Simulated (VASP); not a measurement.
**The (0 0 1) face of HfSiSe: relaxation and electronic structure**

Wanted: how the (0 0 1) face of HfSiSe relaxes, and what it costs to take an electron out. The start is a cell from a database of measured crystal structures.

Method: PBE; plane waves and PAW (Hf, Se, Si), in VASP 6.6.1.

Report form: the programs' logs are mostly left out.

## 1. Starting point

The cell holds 10 atoms: 4 Hf, 4 Se and 2 Si. Cell: a = 3.630 Å, b = 3.630 Å, c = 27.330 Å, α = 90.0°, β = 90.0°, γ = 90.0°. It derives from HfSiSe. the (0 0 1) slab of HfSiSe, cut from the database cell. Vacuum lies along c.

Structure file:

```xyz
10
Lattice="3.6300 0.0000 0.0000 0.0000 3.6300 0.0000 0.0000 0.0000 27.3302" Properties=species:S:1:pos:R:3
Hf    0.0000    1.8150    7.5000
Hf    1.8150    0.0000   11.5102
Hf    0.0000    1.8150   15.8200
Hf    1.8150    0.0000   19.8302
Se    1.8150    0.0000    8.5483
Se    0.0000    1.8150   10.4619
Se    1.8150    0.0000   16.8683
Se    0.0000    1.8150   18.7819
Si    0.0000    0.0000   13.6651
Si    1.8150    1.8150   13.6651
```

## 2. Surface relaxation

The free atoms relax, while those held by selective dynamics keep their cut positions.

INCAR

```
SYSTEM = Hf2SiSe2
PREC = Normal
ENCUT = 300
EDIFF = 1E-05
NELM = 120
ISMEAR = 0
SIGMA = 0.05
LREAL = .FALSE.
ALGO = Fast
GGA = PE
NBANDS = 34
LORBIT = 11
LWAVE = .FALSE.
LCHARG = .FALSE.
KPAR = 2
IBRION = 2
NSW = 40
ISIF = 2
EDIFFG = -0.03
POTIM = 0.4
MAXMIX = 40
IDIPOL = 3
LDIPOL = .TRUE.
DIPOL = 0.5 0.5 0.5
```

POSCAR

```
Hf2SiSe2
1.0
    3.6300000000      0.0000000000      0.0000000000
    0.0000000000      3.6300000000      0.0000000000
    0.0000000000      0.0000000000     27.3302400000
Hf Se Si
4 4 2
Selective dynamics
Direct
    0.0000000000      0.5000000000      0.2744213000  F F F
    0.5000000000      0.0000000000      0.4211540000  F F F
    0.0000000000      0.5000000000      0.5788460000  T T T
    0.5000000000      0.0000000000      0.7255787000  T T T
    0.5000000000      0.0000000000      0.3127788100  F F F
    0.0000000000      0.5000000000      0.3827964900  F F F
    0.5000000000      0.0000000000      0.6172035100  T T T
    0.0000000000      0.5000000000      0.6872211900  T T T
    0.0000000000      0.0000000000      0.5000000000  T T T
    0.5000000000      0.5000000000      0.5000000000  T T T
```

KPOINTS

```
Automatic mesh
0
Gamma
4 4 1
0 0 0
```

The projector-augmented-wave data sets are Hf, Se and Si (PBE family, release 64).

Run with:

```sh
> mpirun -np 2 vasp_std
```

Elapsed: 3.8 min, on 2 MPI ranks of Intel Xeon 6975P-C (Granite Rapids), shared host; peak memory 0.38 GiB.

Step by step (22 of 40):

```
step  energy less that of the first step (eV)  largest force (eV/Å)
   1                                   0.0000                0.8766
   3                                  -0.1174                0.4162
   5                                  -0.1480                0.8643
   7                                  -0.0518                4.9434
   8                                  -0.2301                2.4211
  10                                  -0.3302                2.5845
  12                                  -0.5428                3.3233
  14                                  -0.9322                0.8248
  16                                  -0.9376                0.7492
  18                                  -0.9992                0.4681
  20                                  -1.0162                0.4244
  21                                  -1.0342                0.5662
  23                                  -1.0737                0.3751
  25                                  -1.0143                2.3349
  27                                  -1.1496                0.7080
  29                                  -1.1851                0.6621
  31                                  -1.2106                0.4574
  33                                  -1.2220                0.1859
  34                                  -1.2268                0.1247
  36                                  -1.2276                0.1077
  38                                  -1.2302                0.1521
  40                                  -1.2334                0.1127
```

The atoms that moved most (Å):

```
atom     dx     dy      dz  length
 Se8  0.000  0.000   1.474   1.474
 Hf4  0.000  0.000  -0.443   0.443
 Hf3  0.000  0.000  -0.186   0.186
 Se7  0.000  0.000  -0.070   0.070
 Si9  0.000  0.000  -0.066   0.066
Si10  0.000  0.000  -0.066   0.066
```

The relaxed structure:

```cif
data_structure
_symmetry_space_group_name_H-M 'P 1'
_symmetry_Int_Tables_number 1
_cell_length_a 3.6300
_cell_length_b 3.6300
_cell_length_c 27.3302
_cell_angle_alpha 90.000
_cell_angle_beta 90.000
_cell_angle_gamma 90.000
_cell_volume 360.13
loop_
_atom_site_label
_atom_site_type_symbol
_atom_site_fract_x
_atom_site_fract_y
_atom_site_fract_z
_atom_site_occupancy
Hf1 Hf 0.00000 0.50000 0.27442 1
Hf2 Hf 0.50000 0.00000 0.42115 1
Hf3 Hf 0.00000 0.50000 0.57203 1
Hf4 Hf 0.50000 0.00000 0.70935 1
Se5 Se 0.50000 0.00000 0.31278 1
Se6 Se 0.00000 0.50000 0.38280 1
Se7 Se 0.50000 0.00000 0.61464 1
Se8 Se 0.00000 0.50000 0.74115 1
Si9 Si 0.00000 0.00000 0.49759 1
Si10 Si 0.50000 0.50000 0.49759 1
```

The run used up its steps with a largest force of 0.11 eV/Å at its last finished step, so it is continued.

## 3. Going on with the relaxation

The relaxation goes on from its last finished geometry.

Changes to INCAR since step 2:

```diff
@@ -15,3 +15,3 @@
 KPAR = 2
-IBRION = 2
+IBRION = 1
 NSW = 40
@@ -19,3 +19,3 @@
 EDIFFG = -0.03
-POTIM = 0.4
+POTIM = 0.3
 MAXMIX = 40
```

POSCAR

```
Hf2SiSe2
1.0
    3.6300000000      0.0000000000      0.0000000000
    0.0000000000      3.6300000000      0.0000000000
    0.0000000000      0.0000000000     27.3302400000
Hf Se Si
4 4 2
Selective dynamics
Direct
    0.0000000000      0.5000000000      0.2744213000  F F F
    0.5000000000      0.0000000000      0.4211540000  F F F
    0.0000000000      0.5000000000      0.5720283109  T T T
    0.5000000000      0.0000000000      0.7093515413  T T T
    0.5000000000      0.0000000000      0.3127788100  F F F
    0.0000000000      0.5000000000      0.3827964900  F F F
    0.5000000000      0.0000000000      0.6146407591  T T T
    0.0000000000      0.5000000000      0.7411538578  T T T
    0.0000000000      0.0000000000      0.4975907005  T T T
    0.5000000000      0.5000000000      0.4975907005  T T T
```

KPOINTS is that of step 2.

Run with:

```sh
> mpirun -np 2 vasp_std
```

Elapsed: 44 s, on 2 MPI ranks; peak memory 0.36 GiB; 59 s of CPU time.

The data set Hf keeps the semicore shell frozen, which is cheaper and a little less accurate. The run keeps the 8 symmetry operations of its start, so it cannot find a distortion of lower symmetry.

The steps of the relaxation:

```
step  energy less that of the first step (eV)  largest force (eV/Å)
   1                                   0.0000                0.1117
   2                                  -0.0010                0.0716
   3                                  -0.0017                0.0778
   4                                  -0.0018                0.0712
   5                                  -0.0020                0.0606
   6                                  -0.0028                0.0511
   7                                  -0.0033                0.0368
   8                                  -0.0035                0.0345
   9                                  -0.0046                0.0295
```

The atoms that moved most (Å):

```
atom     dx     dy     dz  length
 Se8  0.000  0.000  0.049   0.049
 Hf4  0.000  0.000  0.030   0.030
 Hf3  0.000  0.000  0.018   0.018
 Se7  0.000  0.000  0.011   0.011
 Si9  0.000  0.000  0.009   0.009
Si10  0.000  0.000  0.009   0.009
```

Final coordinates:

```xyz
10
Lattice="3.6300 0.0000 0.0000 0.0000 3.6300 0.0000 0.0000 0.0000 27.3302" Properties=species:S:1:pos:R:3
Hf    0.0000    1.8150    7.5000
Hf    1.8150    0.0000   11.5102
Hf    0.0000    1.8150   15.6521
Hf    1.8150    0.0000   19.4165
Se    1.8150    0.0000    8.5483
Se    0.0000    1.8150   10.4619
Se    1.8150    0.0000   16.8096
Se    0.0000    1.8150   20.3049
Si    0.0000    0.0000   13.6080
Si    1.8150    1.8150   13.6080
```

This step gave:

```
electronic cycles       : 61
electrons               : 48
free energy (TOTEN)     : -71.6678 eV
energy at zero smearing : -71.6561 eV
Fermi energy            : 1.957 eV
metallic                : yes
dipole moment           : 0, 0, -0.03451 e·Å
```

The run ended after 9 ionic steps, 0.005 eV below its first step, once the forces on the free atoms met EDIFFG = -0.03.

VASP counts the dipole in electrons times Å, so a positive number points the physical dipole along −c.

## 4. Vacuum level and density of states

A static run writes the electrostatic potential without exchange and correlation (LVHAR), which is flat in the vacuum and gives the level to count from. The dipole correction cancels the field that unlike faces would set up across the vacuum.

INCAR

```
SYSTEM = Hf2SiSe2
PREC = Normal
ENCUT = 300
EDIFF = 1E-06
NELM = 120
ISMEAR = 0
SIGMA = 0.05
LREAL = .FALSE.
ALGO = Fast
GGA = PE
NBANDS = 48
LORBIT = 11
LWAVE = .TRUE.
LCHARG = .TRUE.
IDIPOL = 3
LDIPOL = .TRUE.
DIPOL = 0.5 0.5 0.503
LVHAR = .TRUE.
LVACPOTAV = .TRUE.
LELF = .TRUE.
NEDOS = 1500
```

POSCAR

```
Hf2SiSe2
1.0
    3.6300000000      0.0000000000      0.0000000000
    0.0000000000      3.6300000000      0.0000000000
    0.0000000000      0.0000000000     27.3302400000
Hf Se Si
4 4 2
Direct
    0.0000000000      0.5000000000      0.2744213000
    0.5000000000      0.0000000000      0.4211540000
    0.0000000000      0.5000000000      0.5727044059
    0.5000000000      0.0000000000      0.7104413026
    0.5000000000      0.0000000000      0.3127788100
    0.0000000000      0.5000000000      0.3827964900
    0.5000000000      0.0000000000      0.6150547035
    0.0000000000      0.5000000000      0.7429464183
    0.0000000000      0.0000000000      0.4979090690
    0.5000000000      0.5000000000      0.4979090690
```

KPOINTS is that of step 3.

Run with:

```sh
> mpirun -np 2 vasp_std
```

Wall time 28 s (2 MPI ranks); peak memory 0.3 GiB; 37 s of CPU time.

The DOS at the Fermi level is high for the number of transition-metal atoms. It is one value on this mesh and may be a narrow spike; if it stands, a magnetic instability is possible, which a run without spin can't show.

This step gave:

* electronic cycles: 33
* energy at zero smearing: -71.6559 eV
* Fermi energy: 1.954 eV
* DOS at the Fermi level: 20.38 states/eV/cell
* dipole moment: 0, 0, -0.03372 e·Å
* vacuum levels: 5.721, 6.183 eV
* work functions of the upper and lower face: 3.767, 4.229 eV

The density of states has structure finer than the step of the table below, so its rows give means over 0.5 eV, whole bins alone (the curve runs from -12.0 to 7.99 eV). Peaks (eV: height): total -0.02: 23.1, 2.66: 19.0, 3.05: 22.1, 4.37: 19.6; Hf s -6.43: 1.82, -5.79: 1.71, 3.05: 1.60, 4.82: 1.55; Hf d -0.02: 12.4, 1.01: 11.1, 2.66: 10.2, 3.05: 13.4; Se p -6.43: 5.18, -5.51: 5.11, -4.11: 5.96, -3.36: 5.67; Si s -10.91: 1.94, -10.32: 1.93, -8.55: 3.42, -6.07: 2.08.

Table of density of states by energy, zero at the Fermi level; means over each step; values in states/eV/cell:

```
energy (eV)   total     Hf s     Hf d     Se p     Si s     Si p
      -11.5   0.247  0.00986  0.00316   9.1e-4   0.0905        0
      -11.0   0.999   0.0506   0.0236  0.00523    0.354   0.0167
      -10.5   0.941   0.0480   0.0287  0.00477    0.325   0.0287
      -10.0  0.0552  0.00281  0.00166   2.6e-4   0.0191  0.00170
       -9.5  0.0745  0.00485  0.00351  0.00115   0.0224  0.00445
       -9.0   0.931   0.0605   0.0440   0.0143    0.280   0.0558
       -8.5    2.00   0.0907    0.116   0.0235    0.618    0.125
       -8.0       0        0        0        0        0        0
       -7.5   0.295        0   0.0315   2.6e-4    0.127        0
       -7.0   0.342   0.0291   0.0294   0.0474   0.0822   6.0e-4
       -6.5    6.21    0.674    0.496     1.79    0.172    0.134
       -6.0    6.35    0.576    0.578     1.44    0.480    0.290
       -5.5    4.59    0.356    0.516     1.57  0.00765   0.0462
       -5.0    5.45    0.224    0.857     1.91   0.0530   0.0737
       -4.5    5.67    0.137    0.775     2.02   0.0140    0.132
       -4.0    8.39    0.302     1.26     2.91   0.0693    0.228
       -3.5    8.83   0.0559     1.80     3.27   0.0878    0.178
       -3.0    6.31   0.0905    0.964     1.99   0.0627    0.431
       -2.5    3.57   0.0792    0.883    0.769   9.5e-4    0.422
       -2.0    5.58   0.0878     1.72    0.634  0.00613    0.797
       -1.5    2.84   0.0259     1.10    0.393   0.0232    0.240
       -1.0    2.22   0.0337    0.894   0.0876   0.0741    0.224
       -0.5    2.42   0.0220     1.19   0.0796  0.00408    0.209
        0.0    8.83    0.329     4.66    0.365  0.00633   0.0442
        0.5    4.58    0.129     2.20    0.251   0.0172   0.0324
        1.0    12.0    0.347     7.38    0.315   0.0373    0.176
        1.5    7.02    0.291     4.00    0.271   0.0993   0.0446
        2.0    4.70    0.107     2.45    0.295   0.0307   0.0806
        2.5    10.3    0.253     5.59    0.593   0.0519    0.275
        3.0    11.5    0.551     6.34    0.779    0.305    0.130
        3.5    9.72    0.658     5.62    0.610   0.0563    0.131
        4.0    7.24    0.305     3.08    0.677    0.205    0.154
        4.5    11.6    0.680     4.06     1.03    0.157    0.298
        5.0    4.35    0.537     1.21    0.350   0.0267    0.121
        5.5    5.83    0.386     1.60    0.435   0.0281    0.293
        6.0    2.71    0.103    0.513    0.164   0.0809    0.267
        6.5  0.0799   7.0e-6   0.0170  0.00600        0  0.00100
        7.0    1.00   0.0120    0.143   0.0506  0.00134   0.0749
        7.5       0        0        0        0        0        0
```

The planar average of the electrostatic potential oscillates, so the rows of the table below give means over windows of 3.07 Å about each position, cut where the curve ends. Its maxima inside the range that stand out by 2 % of the span (Å: eV): 9.5: -0.483, 12.5: -1.49, 14.7: -1.81, 18.0: 1.27. Its minima: 8.2: -11.5, 10.8: -11.4, 13.6: -20.8, 16.4: -10.9, 19.9: -12.9.

Zero at the Fermi level. The planar average of the electrostatic potential by height; means over each step:

```
height (Å)  planar average of the electrostatic potential (eV)
      1.53                                                4.22
      4.60                                                3.82
      7.67                                               -6.21
     10.74                                               -6.35
     13.81                                               -7.97
     16.88                                               -5.49
     19.95                                               -6.44
     23.02                                                3.60
     26.09                                                3.77
```

Density of states in the PAW spheres, an atom over height of the layer and energy from the Fermi level.

Ten even steps from '0' (0.00 states/eV) to '9' (2.35 states/eV), each cell a mean:
```
800001030
910103090
200100030
000001000
000102000
100102000
101212000
112413000
011100001
111212314
243201113
234200123
232201311
000001434
010001211
121001222
011101111
011111111
122100000
000000000
000000000
000000000
```
Columns: height of the layer (Å) from 7.5 to 20.3 (not evenly spaced); rows upwards: energy from the Fermi level (eV) from -7.9 to 0.5.

Force by atom:

```
atom  x (eV/Å)  y (eV/Å)  z (eV/Å)   size
 Hf1     0.000     0.000     0.612  0.612
 Hf2     0.000     0.000     0.203  0.203
 Hf3     0.000     0.000     0.002  0.002
 Hf4     0.000     0.000     0.020  0.020
 Se5     0.000     0.000    -0.788  0.788
 Se6     0.000     0.000    -0.090  0.090
 Se7     0.000     0.000     0.028  0.028
 Se8     0.000     0.000     0.016  0.016
 Si9     0.000     0.000    -0.001  0.001
Si10     0.000     0.000    -0.001  0.001
```

Electrostatic potential energy in the ca plane at fractional y = 0.000, with atoms of Hf and Se and Si within 0.2 Å of it. With pseudopotentials it is smooth inside the atoms' cores, unlike the true potential.

Ten even steps from '0' (-49 eV) to '9' (6 eV), each cell a mean:
```
99999999999983000699999999999999999999999999
88899998777887436899998888999877789999999999
32489987556788888999986325888655678999999999
12058875444679999999971111687543467899999999
24148875434579999999960330586533457899999999
00169976545689999999983002787544568999999999
65789987666788778999997667898766688999999999
99999999888985103799999999999888899999999999
99999999999982000689999999999999999999999999
```
Columns run along c (16.0 Å, from fractional 0.30 to 0.89 of the cell; values clipped at the 3rd and 97th percentile), rows up along a (3.6 Å). Atoms in or near the plane, at fractional coordinates: Hf at (0.42, 0.50), Hf at (0.71, 0.50), Se at (0.31, 0.50), Se at (0.62, 0.50), Si at (0.50, 0.00).

Valence density in the ca plane at fractional y = 0.000, with atoms of Hf and Se and Si within 0.2 Å of it. It is the smooth field of the valence electrons, not physical close to the nuclei.

Ten even steps from '0' (-0.05 e/Å³) to '9' (0.81 e/Å³), each cell a mean:
```
00000000000000000111222221111122224541254322
00000000000000000111234543211222223454443222
00000000000000000011258997422222233343322113
00000000000000000011379469732233223222211114
00000000000000000011377139742233222222211114
00000000000000000011369889532233233333221113
00000000000000000111246875321222233444432222
00000000000000000111223332111122224553344222
00000000000000000111222211111122224530155322
```
Columns run along c (16.0 Å, from fractional 0.00 to 0.59 of the cell), rows up along a (3.6 Å). Atoms in or near the plane, at fractional coordinates: Hf at (0.42, 0.50), Se at (0.31, 0.50), Si at (0.50, 0.00).

ELF in the ca plane at fractional y = 0.000, with atoms of Hf and Se and Si within 0.2 Å of it. It is the smooth field of the valence electrons, not physical close to the nuclei.

Ten even steps from '0' (0.00) to '9' (0.90), each cell a mean:
```
00000000000012356765444431001112368972278853
00000000000001244543467875311110137886566533
00000000100001123323589998742100013666433125
00000000200000112223688779973000001233210026
00000000000000111123687569984000000122100026
00000000300000122223689889862000002454321125
00000000000001234433578987521100026786555324
00000000000001356654446653101111258974368743
00000000000012467775432210001122369961179863
```
Columns run along c (16.0 Å, from fractional 0.00 to 0.59 of the cell), rows up along a (3.6 Å). Atoms in or near the plane, at fractional coordinates: Hf at (0.42, 0.50), Se at (0.31, 0.50), Si at (0.50, 0.00).

The map of layer states is cut here 0.5 eV above the Fermi level, so it leaves out the states above that.

The vacuum level lies 3.77 eV above the Fermi level at the upper face; the two faces differ by 0.46 eV, the step that the slab's dipole of -0.034 e·Å makes.

VASP counts the dipole in electrons times Å, so a positive number points the physical dipole along −c.

The program found no field-free point at its default tolerance, but its printed level agrees with the flat part of the planar average.

On this mesh the fine structure of the density of states is sampling noise, and high empty states may be cut by the number of bands.

## 5. Tunnelling image, filled states within 1 eV

A partial density over this window, at constant height above the top atom, is the Tersoff-Hamann picture of a tunnelling image.

INCAR

```
SYSTEM = Hf2SiSe2
PREC = Normal
ENCUT = 300
EDIFF = 1E-05
NELM = 120
ISMEAR = 0
SIGMA = 0.05
LREAL = .FALSE.
ALGO = Fast
GGA = PE
NBANDS = 48
LWAVE = .FALSE.
LCHARG = .FALSE.
ISTART = 1
LPARD = .TRUE.
NBMOD = -3
EINT = -1 0
LSEPB = .FALSE.
LSEPK = .FALSE.
```

POSCAR is that of step 4.

KPOINTS is that of step 4.

The WAVECAR or CHGCAR of an earlier step is read.

Run with:

```sh
> mpirun -np 2 vasp_std
```

Run time: 1.8 s. Hardware: 2 MPI ranks.

Local density of states in the window along a and b. Constant height, 2.5 Å above the top atom.

Ten even steps from '0' (1.98 × 1e-4 e/Å³) to '9' (4.67 × 1e-4 e/Å³), each cell a mean:
```
00000000000000000000000000000000
00000000000000000000000000000000
11111100000000000000000000011111
22221111100000000000000011111222
33332222111000000000001112222333
44443332211100000000011122333444
66555443221100000000011223445556
77766544322110000000112234456677
88877654332110000000112334567788
99987655432110000000112345567899
99987765432110000000112345677899
99987665432110000000112345667899
98887654332110000000112334567888
77776554322110000000112234556777
66655443321100000000011233445566
55444332211100000000011122334445
33333222111000000000001112223333
22222211110000000000000111122222
11111110000000000000000000111111
00000000000000000000000000000000
00000000000000000000000000000000
00000000000000000000000000000000
```
Columns: along a (fractional) from 0 to 0.969; rows upwards: along b (fractional) from 0 to 0.969.

Partial charge density in the ca plane at fractional y = 0.000, with atoms of Hf and Se and Si within 0.2 Å of it. It is the smooth field of the valence electrons, not physical close to the nuclei.

Values in units of 1e-2 Å⁻³, 5 rows by 16 columns, each cell a mean:
```
0.4 2.2 4.2 1.6 0.7 0.4 0.7 1.1 1.8 0.9 0.8 1.3 0.5 1.9 6.0 3.5
0.3 1.3 1.7 1.3 1.9 2.6 2.9 2.9 2.3 1.0 0.3 0.8 0.7 2.0 9.7 9.7
0.3 1.0 1.1 1.5 1.4 4.4 3.3 4.2 2.3 0.4 0.1 0.4 0.3 1.4 6.5 7.4
0.3 1.5 2.2 1.2 1.6 1.8 2.2 2.3 2.3 1.2 0.4 0.9 0.7 2.1 9.7 8.7
0.4 2.3 4.8 1.9 0.6 0.3 0.5 0.9 1.5 0.5 0.8 1.3 0.4 1.8 5.1 2.7
```
Columns run along c (16.0 Å, from fractional 0.17 to 0.75 of the cell), rows up along a (3.6 Å). Atoms in or near the plane, at fractional coordinates: Hf at (0.42, 0.50), Hf at (0.71, 0.50), Se at (0.31, 0.50), Se at (0.62, 0.50), Si at (0.50, 0.00).

Shared out to the nearest atoms, the partial charge density (by size) has 70 % on Hf; its largest share on one atom is 32 % (Hf1), and it takes 6 of the 10 atoms to pass 80 %.

Between its 5th and 95th percentile the partial density varies by a factor of 2.0, which sets the contrast of the image.

(Part 1 of 2 ends here.)

[Lines on the potential files, build, host, timing and source positions are cut from VASP's logs without a mark.]

[Logs are printed without paths, hosts, clocks, repeated set-up lines and the standing remarks that a program may print on its own settings, such as how far it seeks lower states.]

[Hosts, paths, dates, database ids (printed as entryN), source tags and the programs' standing remarks are cut or masked in the printed files.]

[Runs that stopped without an error message from VASP are left out.]

[In band tables of VASP the shares of atoms and orbitals are scaled to a sum of 1 inside the atoms' spheres.]
